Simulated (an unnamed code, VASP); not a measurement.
# Cross-check of LaBi between VASP and the unnamed code, part 2 of 2

Aim: how closely do two programs agree when they are given the same cell, functional and k mesh? The cell is taken from a series of VASP runs on this material, whose earlier steps may have relaxed, scaled or displaced it; both programs get it as it stands.

VASP 6.6.1 and the unnamed code.

So far: Set-up; VASP: relaxation of cell and atoms, PBEsol, spin-orbit coupling.

### 3. The unnamed code: relaxation of cell and atoms, PBEsol, spin-orbit coupling

Level of this step: the unnamed code beside VASP: Kohn-Sham DFT, plane waves, PBEsol, spin-orbit coupling (unnamed code).

The unnamed code runs on its fully relativistic PAW (standard-fr) files.

The same cell, functional, mesh and smearing now go to the unnamed code, which takes its cutoff from its data sets.

File input.yaml:

```yaml
crystal:
  lattice:
    - [0.0, 3.2825, 3.2825]
    - [3.2825, 0.0, 3.2825]
    - [3.2825, 3.2825, 0.0]
  atoms:
    - { symbol: Bi, position: [0.5, 0.5, 0.5] }
    - { symbol: La, position: [0.0, 0.0, 0.0] }
hamiltonian:
  xc: pbesol
  pseudopotentials: { kind: paw_fr }
magnetization:
  noncollinear: true
  spin_orbit: true
kpoints:
  mp_grid: { grid: [10, 10, 10] }
scf:
  occupations: { method: methfessel_paxton, width: 0.15 }
relax:
  f_tol: 0.01
  max_steps: 60
  cell: { stress_tol: 0.05 }
output:
  forces: true
  stress: true
```

Launch:

```bash
$ dft run input.yaml --threads 4 --pin off --max-ram 9216MiB --backend cpu --events-out ev --progress --plain --runs-dir out
```

Numbers of over 12 decimals in the logs are rounded to 6 here.

Output:

```text
Engine: dft, aarch64-unknown-linux-gnu
Pseudopotentials: kind: paw_fr
Pseudopotential: Bi, paw_fr, valence charge 15, recommended cutoff 420 eV (normal), Bi.paw#standard-fr
Pseudopotential: La, paw_fr, valence charge 11, recommended cutoff 420 eV (normal), La.paw#standard-fr
Functional definition: PBEsol
  exchange = pbesol_x
  correlation = pbesol_c
non-collinear run that drives no moment, with spin-orbit: no starting moment large enough to seed its density (crystal.atoms[].spin), no starting occupations that ask for one, no magnetisation constraint and no magnetic field, so the semilocal B_xc is pinned to zero
Crystal: 2 atoms, lattice volume = 70.737 Å³
Basis set: ecut = 420 eV, 1411 PW (Γ), exchange–correlation on 64×64×64 points (8 copies of the dense FFT grid, shifted against one another)
Bands: 34, of which v1, the nominal top of the filled ones, is band 26 counted from 1 (25 counted from 0)
Symmetry: 48 space group operations + 48 with time reversal
Magnetic group: BNS 225.117 (UNI 1619), of the structure as read, at distance tolerance 4.1e-5 Å
k-points: 47 of 1000
Projection manifold: j_resolved (fully-relativistic pseudo-atomic orbitals)
Non-local potential: Bi, projectors of the file, l = 0: 2, l = 1: 4, l = 2: 4, l = 3: 4
Non-local potential: La, projectors of the file, l = 0: 3, l = 1: 4, l = 2: 4, l = 3: 6
PAW form: soft (Blöchl's): semilocal exchange-correlation on the pseudo side does not see the compensation charge
PAW frozen core: Bi, regenerated for the run's functional, and the local potential with it (the file was generated under x = pbe(κ = 0.804, μ = 0.219515), c = pbe(β = 0.066725))
PAW frozen core: La, regenerated for the run's functional, and the local potential with it (the file was generated under x = pbe(κ = 0.804, μ = 0.219515), c = pbe(β = 0.066725))
PAW one-centre angular grid: Bi, 590 points (default); XC on 64 Gauss nodes
PAW one-centre angular grid: La, 590 points (default); XC on 64 Gauss nodes
Initial density: superposition of atomic densities (chi_scale 0.1, normalization cell, long waves kept (reshape's long-wave potential 0.00 eV rms))
Initial wavefunctions: pseudopotential atomic-orbital guess
Functional: x = pbesol(κ = 0.804, μ = 0.123457), c = pbesol(β = 0.046)
SCF iter   1: F=—  HF=-18451.914064 eV  |F-HF|=—  |Δ(HF+E_count)|=         —  Δρ=3.16e-2  dr2=1.28e0  dr2_m=0.00e0 (ungated)  ethr=3.10e-3  |M|=0.00e0 ∫|m|=0.00e0 μB  |m|>n=0.0e0 m-floor=0.0e0 τ_xc=0.0e0  β_m=0.30  ⟨swp⟩=4.1  Hψ=3600  notcnv=0
preconditioner: auto → Kerker (q_TF=auto, 2.309 Å⁻¹)  [metal: Δε(μ)=0.056 eV  Ē_g=14.668 eV  σ=0.150 eV  W_gap=0.30  n_scr=14 (ndim 8)  ℏωp=21.6 eV  f_vac=0.000  D(μ)=0.61/eV (n_scr^D=0)]
spin=Noncollinear: Kerker preconditioning applied to the charge; magnetization (m_x, m_y, m_z) channels mix plain (no charge-response kernel on spin).
SCF iter   2: F=—  HF=-18451.676762 eV  |F-HF|=—  |Δ(HF+E_count)|=   2.37e-1  S|Δr|=    0.00e0  Δρ=2.15e-2  dr2=5.43e-1  dr2_m=0.00e0 (ungated)  ethr=3.10e-3  |M|=0.00e0 ∫|m|=0.00e0 μB  |m|>n=0.0e0 m-floor=0.0e0 τ_xc=0.0e0  β_m=0.56  ⟨swp⟩=3.8  Hψ=1642  notcnv=0  defer=28
SCF iter   3: F=—  HF=-18451.515084 eV  |F-HF|=—  |Δ(HF+E_count)|=   1.62e-1  S|Δr|=    0.00e0  Δρ=5.12e-3  dr2=2.20e-2  dr2_m=0.00e0 (ungated)  ethr=2.09e-3  |M|=0.00e0 ∫|m|=0.00e0 μB  |m|>n=0.0e0 m-floor=0.0e0 τ_xc=0.0e0  β_m=0.70  ⟨swp⟩=3.3  Hψ=1655  notcnv=0  defer=28
SCF iter   4: F=—  HF=-18451.512423 eV  |F-HF|=—  |Δ(HF+E_count)|=   2.66e-3  S|Δr|=    0.00e0  Δρ=1.40e-3  dr2=2.22e-3  dr2_m=0.00e0 (ungated)  ethr=8.47e-5  |M|=0.00e0 ∫|m|=0.00e0 μB  |m|>n=0.0e0 m-floor=0.0e0 τ_xc=0.0e0  β_m=0.79  ⟨swp⟩=3.3  Hψ=1640  notcnv=0  defer=34
SCF iter   5: F=—  HF=-18451.512330 eV  |F-HF|=—  |Δ(HF+E_count)|=   9.26e-5  S|Δr|=    0.00e0  Δρ=5.47e-4  dr2=4.47e-4  dr2_m=0.00e0 (ungated)  ethr=8.54e-6  |M|=0.00e0 ∫|m|=0.00e0 μB  |m|>n=0.0e0 m-floor=0.0e0 τ_xc=0.0e0  β_m=0.90  ⟨swp⟩=1.0  Hψ=797  notcnv=0  defer=34
SCF iter   6: F=—  HF=-18451.512291 eV  |F-HF|=—  |Δ(HF+E_count)|=   3.88e-5  S|Δr|=    0.00e0  Δρ=8.20e-5  dr2=6.01e-6  dr2_m=0.00e0 (ungated)  ethr=1.72e-6  |M|=0.00e0 ∫|m|=0.00e0 μB  |m|>n=0.0e0 m-floor=0.0e0 τ_xc=0.0e0  β_m=0.95  ⟨swp⟩=2.0  Hψ=1226  notcnv=0  defer=34
SCF iter   7: F=—  HF=-18451.512292 eV  |F-HF|=—  |Δ(HF+E_count)|=   5.54e-8  S|Δr|=    0.00e0  Δρ=2.07e-5  dr2=5.12e-7  dr2_m=0.00e0 (ungated)  ethr=2.31e-8  |M|=0.00e0 ∫|m|=0.00e0 μB  |m|>n=0.0e0 m-floor=0.0e0 τ_xc=0.0e0  β_m=0.97  ⟨swp⟩=2.0  Hψ=1388  notcnv=0  defer=34
SCF iter   8: F=-18451.512292 eV  HF=-18451.512292 eV  |F-HF|=5.29e-9  |Δ(HF+E_count)|=   2.69e-9  S|Δr|=    0.00e0  Δρ=4.10e-6  dr2=9.40e-9  dr2_m=0.00e0 (ungated)  ethr=3.85e-10  |M|=0.00e0 ∫|m|=0.00e0 μB  |m|>n=0.0e0 m-floor=0.0e0 τ_xc=0.0e0  ⟨swp⟩=5.0  Hψ=2982  notcnv=0
SCF 1 converged in 8 iterations: F = -18451.512292 eV  dr2 = 9.40e-9
  greatest PAW one-centre occupation: 0.985 electrons in one spin orbital (limit 2), on the Bi atom at site 0 (counted from 0), in its partial waves of l = 2
relax step   1: F+E_penalty+E_count = -18451.51229154 eV  Δ(F+E_penalty+E_count) = +0.000e0 eV  max|allowed force component| = 2.787e-29 eV/Å  Δτ_max = 0.0000 Å  P = -0.547 GPa  Ω = 70.737 Å³  (8 SCF iters, dr2 threshold 1.00e-7 eV, accepted)
[...]
relax step   2: F+E_penalty+E_count = -18451.51326652 eV  Δ(F+E_penalty+E_count) = -9.750e-4 eV  max|allowed force component| = 2.851e-29 eV/Å  Δτ_max = 0.0000 Å  P = +0.320 GPa  Ω = 69.567 Å³  energy of the carried Pulay correction = +9.587e-5 eV  (5 SCF iters, dr2 threshold 2.00e-7 eV, accepted)
[...]
relax step   3: F+E_penalty+E_count = -18451.51364635 eV  Δ(F+E_penalty+E_count) = -3.798e-4 eV  max|allowed force component| = 1.473e-29 eV/Å  Δτ_max = 0.0000 Å  P = -0.006 GPa  Ω = 69.994 Å³  energy of the carried Pulay correction = +6.070e-5 eV  (4 SCF iters, dr2 threshold 2.00e-7 eV, accepted)
[...]
relax step   4: F+E_penalty+E_count = -18451.51358739 eV  Δ(F+E_penalty+E_count) = +5.896e-5 eV  max|allowed force component| = 2.455e-29 eV/Å  Δτ_max = 0.0000 Å  P = -0.006 GPa  Ω = 69.994 Å³  stress off target by 5.54e-3 GPa  SCF on the basis re-selected at this cell (its energy is not comparable with the rows above)  (7 SCF iters)
basis re-selected at this cell: Δ(F+E_penalty+E_count) = +5.896e-5 eV, ΔP = +0.000 GPa vs the last step (what re-selecting the basis moved, of the pressure what is left beyond the Pulay correction that the steps carried, after the strain that the cell walked since its last selection, with what the two solves' SCF thresholds leave and, on support functions, any second-order correction that the steps lacked; it is no m [...]
SCF converged after 7 iterations
Stability not checked: this state was not tested for a lower state beside it, because cold or Methfessel-Paxton smearing, or corrected tetrahedra, fill the levels in a way that the test cannot read (fill_not_monotonic; see scf.lower_state_search)
Magnetization: |M| = 0.0000 μB,  M = (+0.0000, +0.0000, +0.0000) μB
Absolute magnetization: 0.0000 μB (∫|m|)
  site 0: m = (+0.0000, +0.0000, +0.0000) μB, |m| = 0.0000 μB  (R = 1.35 Å)
  site 1: m = (+0.0000, +0.0000, +0.0000) μB, |m| = 0.0000 μB  (R = 1.35 Å)
Free energy (F): -18451.513587 eV
Harris-Foulkes:  -18451.513587 eV  (|F-HF|=7.28e-12)
Internal energy: -18451.513885 eV  (E = F + TS)
E sigma→0 (E₀):  -18451.513662 eV
Entropy (-TS):   0.000298 eV (0.149 meV/atom)
Fermi energy:    10.507392 eV
--- Per-component energies (eV) ---
  E_band       = -140.581247
  E_kinetic    = 497.915999
  E_local      = -1932.039359  (includes V_loc(G=0)·N_el)
  E_nonlocal   = 657.480514
  E_hartree    = 641.032141
  E_xc         = -288.552351
  E_vxc        = -291.305090  (∫ρ·V_xc dr)
  E_paw        = -15885.955785  (= ΣΔE_a)
  E_vpaw       = -354.697220  (= ΣTr[D̂ρ^β])
  E_aug_tail   = -0.000413  (compensation charges beyond the density's cutoff)
  E_ewald      = -2141.667193
  E_core_change = 0.272563  (= ΣΔE_core)
  E_smearing   = 0.000298  (= −TS)
  E_closure    = -0.000000  (closes the sum)
  Σ components = -18451.513587   (vs F -18451.513587, Δ=0.00e0)
--- Forces (eV/Å), atoms counted from 1 ---
  atom   1  Bi     0.00000000     0.00000000     0.00000000
  atom   2  La    -0.00000000    -0.00000000     0.00000000
  max |Σ_I F_I| component: 4.77e-29 eV/Å
--- Stress (GPa, compression-positive) ---
       -0.005543      -0.000000       0.000000
       -0.000000      -0.005543      -0.000000
       -0.000000       0.000000      -0.005543
  P = ⅓ Tr σ = -0.0055 GPa (-0.055 kbar)
--- Relaxed structure (3 steps of the walk, 3 accepted, 1 SCFs on fresh bases) ---
  F+E_penalty+E_count = -18451.51358739 eV   max|allowed force component| = 2.455e-29 eV/Å   (the final SCF, on the basis selected at the relaxed cell)
  cell:  # Å, volume = 69.9940 Å³
    - [0, 3.270972, 3.270972]
    - [3.270972, 0, 3.270972]
    - [3.270972, 3.270972, 0]
  atoms:
    - { symbol: Bi, position: [0.5, 0.5, 0.5] }
    - { symbol: La, position: [0, 0, 0] }
```

The job ended after 2.8 min (4 threads of Arm Neoverse N1, shared host; peak memory 0.75 GiB; 2.3 min of CPU time).

### 4. Differences

Known differences besides the potentials themselves: spin-orbit coupling enters by fully relativistic files in the unnamed code and inside the spheres in VASP; both relaxations stop at a tolerance, which leaves soft axes loose, and VASP keeps its plane-wave basis; the cutoff is 420 eV in the unnamed code and 450 eV in VASP; the unnamed code makes its cores anew for this functional, VASP keeps those of its PBE data sets; the unnamed code adds a Pulay correction to the stress that steers its cell, VASP none. Total energies have different zeros and are not compared.

Both answers:

| quantity | unnamed code | VASP | difference |
| --- | --- | --- | --- |
| volume (Å³) | 69.99 | 70.04 | -0.06 % |
| edge a after relaxation, in the typed setting (Å) | 4.626 | 4.627 | -0.02 % |

The walks stopped with -0.01 GPa left in the unnamed code and -0.03 GPa in VASP; each walk ends within a tolerance, so the volume difference is uncertain by about these residues over the bulk modulus, most in soft cells.

### 5. Outcome

```json
{
 "difference in volume (relaxation of cell and atoms, PBEsol, spin-orbit coupling)": "-0.060 %"
}
```

What this shows: The difference in volume is -0.060 % (relaxation of cell and atoms, PBEsol, spin-orbit coupling), within the 1.2 % picked in this series as the mark of a large difference, as far as the stopping tolerances let one tell. Such differences can come from data sets, numerical settings and the points named under the comparisons, not from the functional's error against experiment.

[Lines on the potential files, build, host, timing and source positions are cut from VASP's logs without a mark.]

[Logs are printed without paths, hosts, clocks, repeated set-up lines and the standing remarks that a program may print on its own settings, such as how far it seeks lower states.]

[Hosts, paths, dates, database ids (printed as entryN), source tags and the programs' standing remarks are cut or masked in the printed files.]
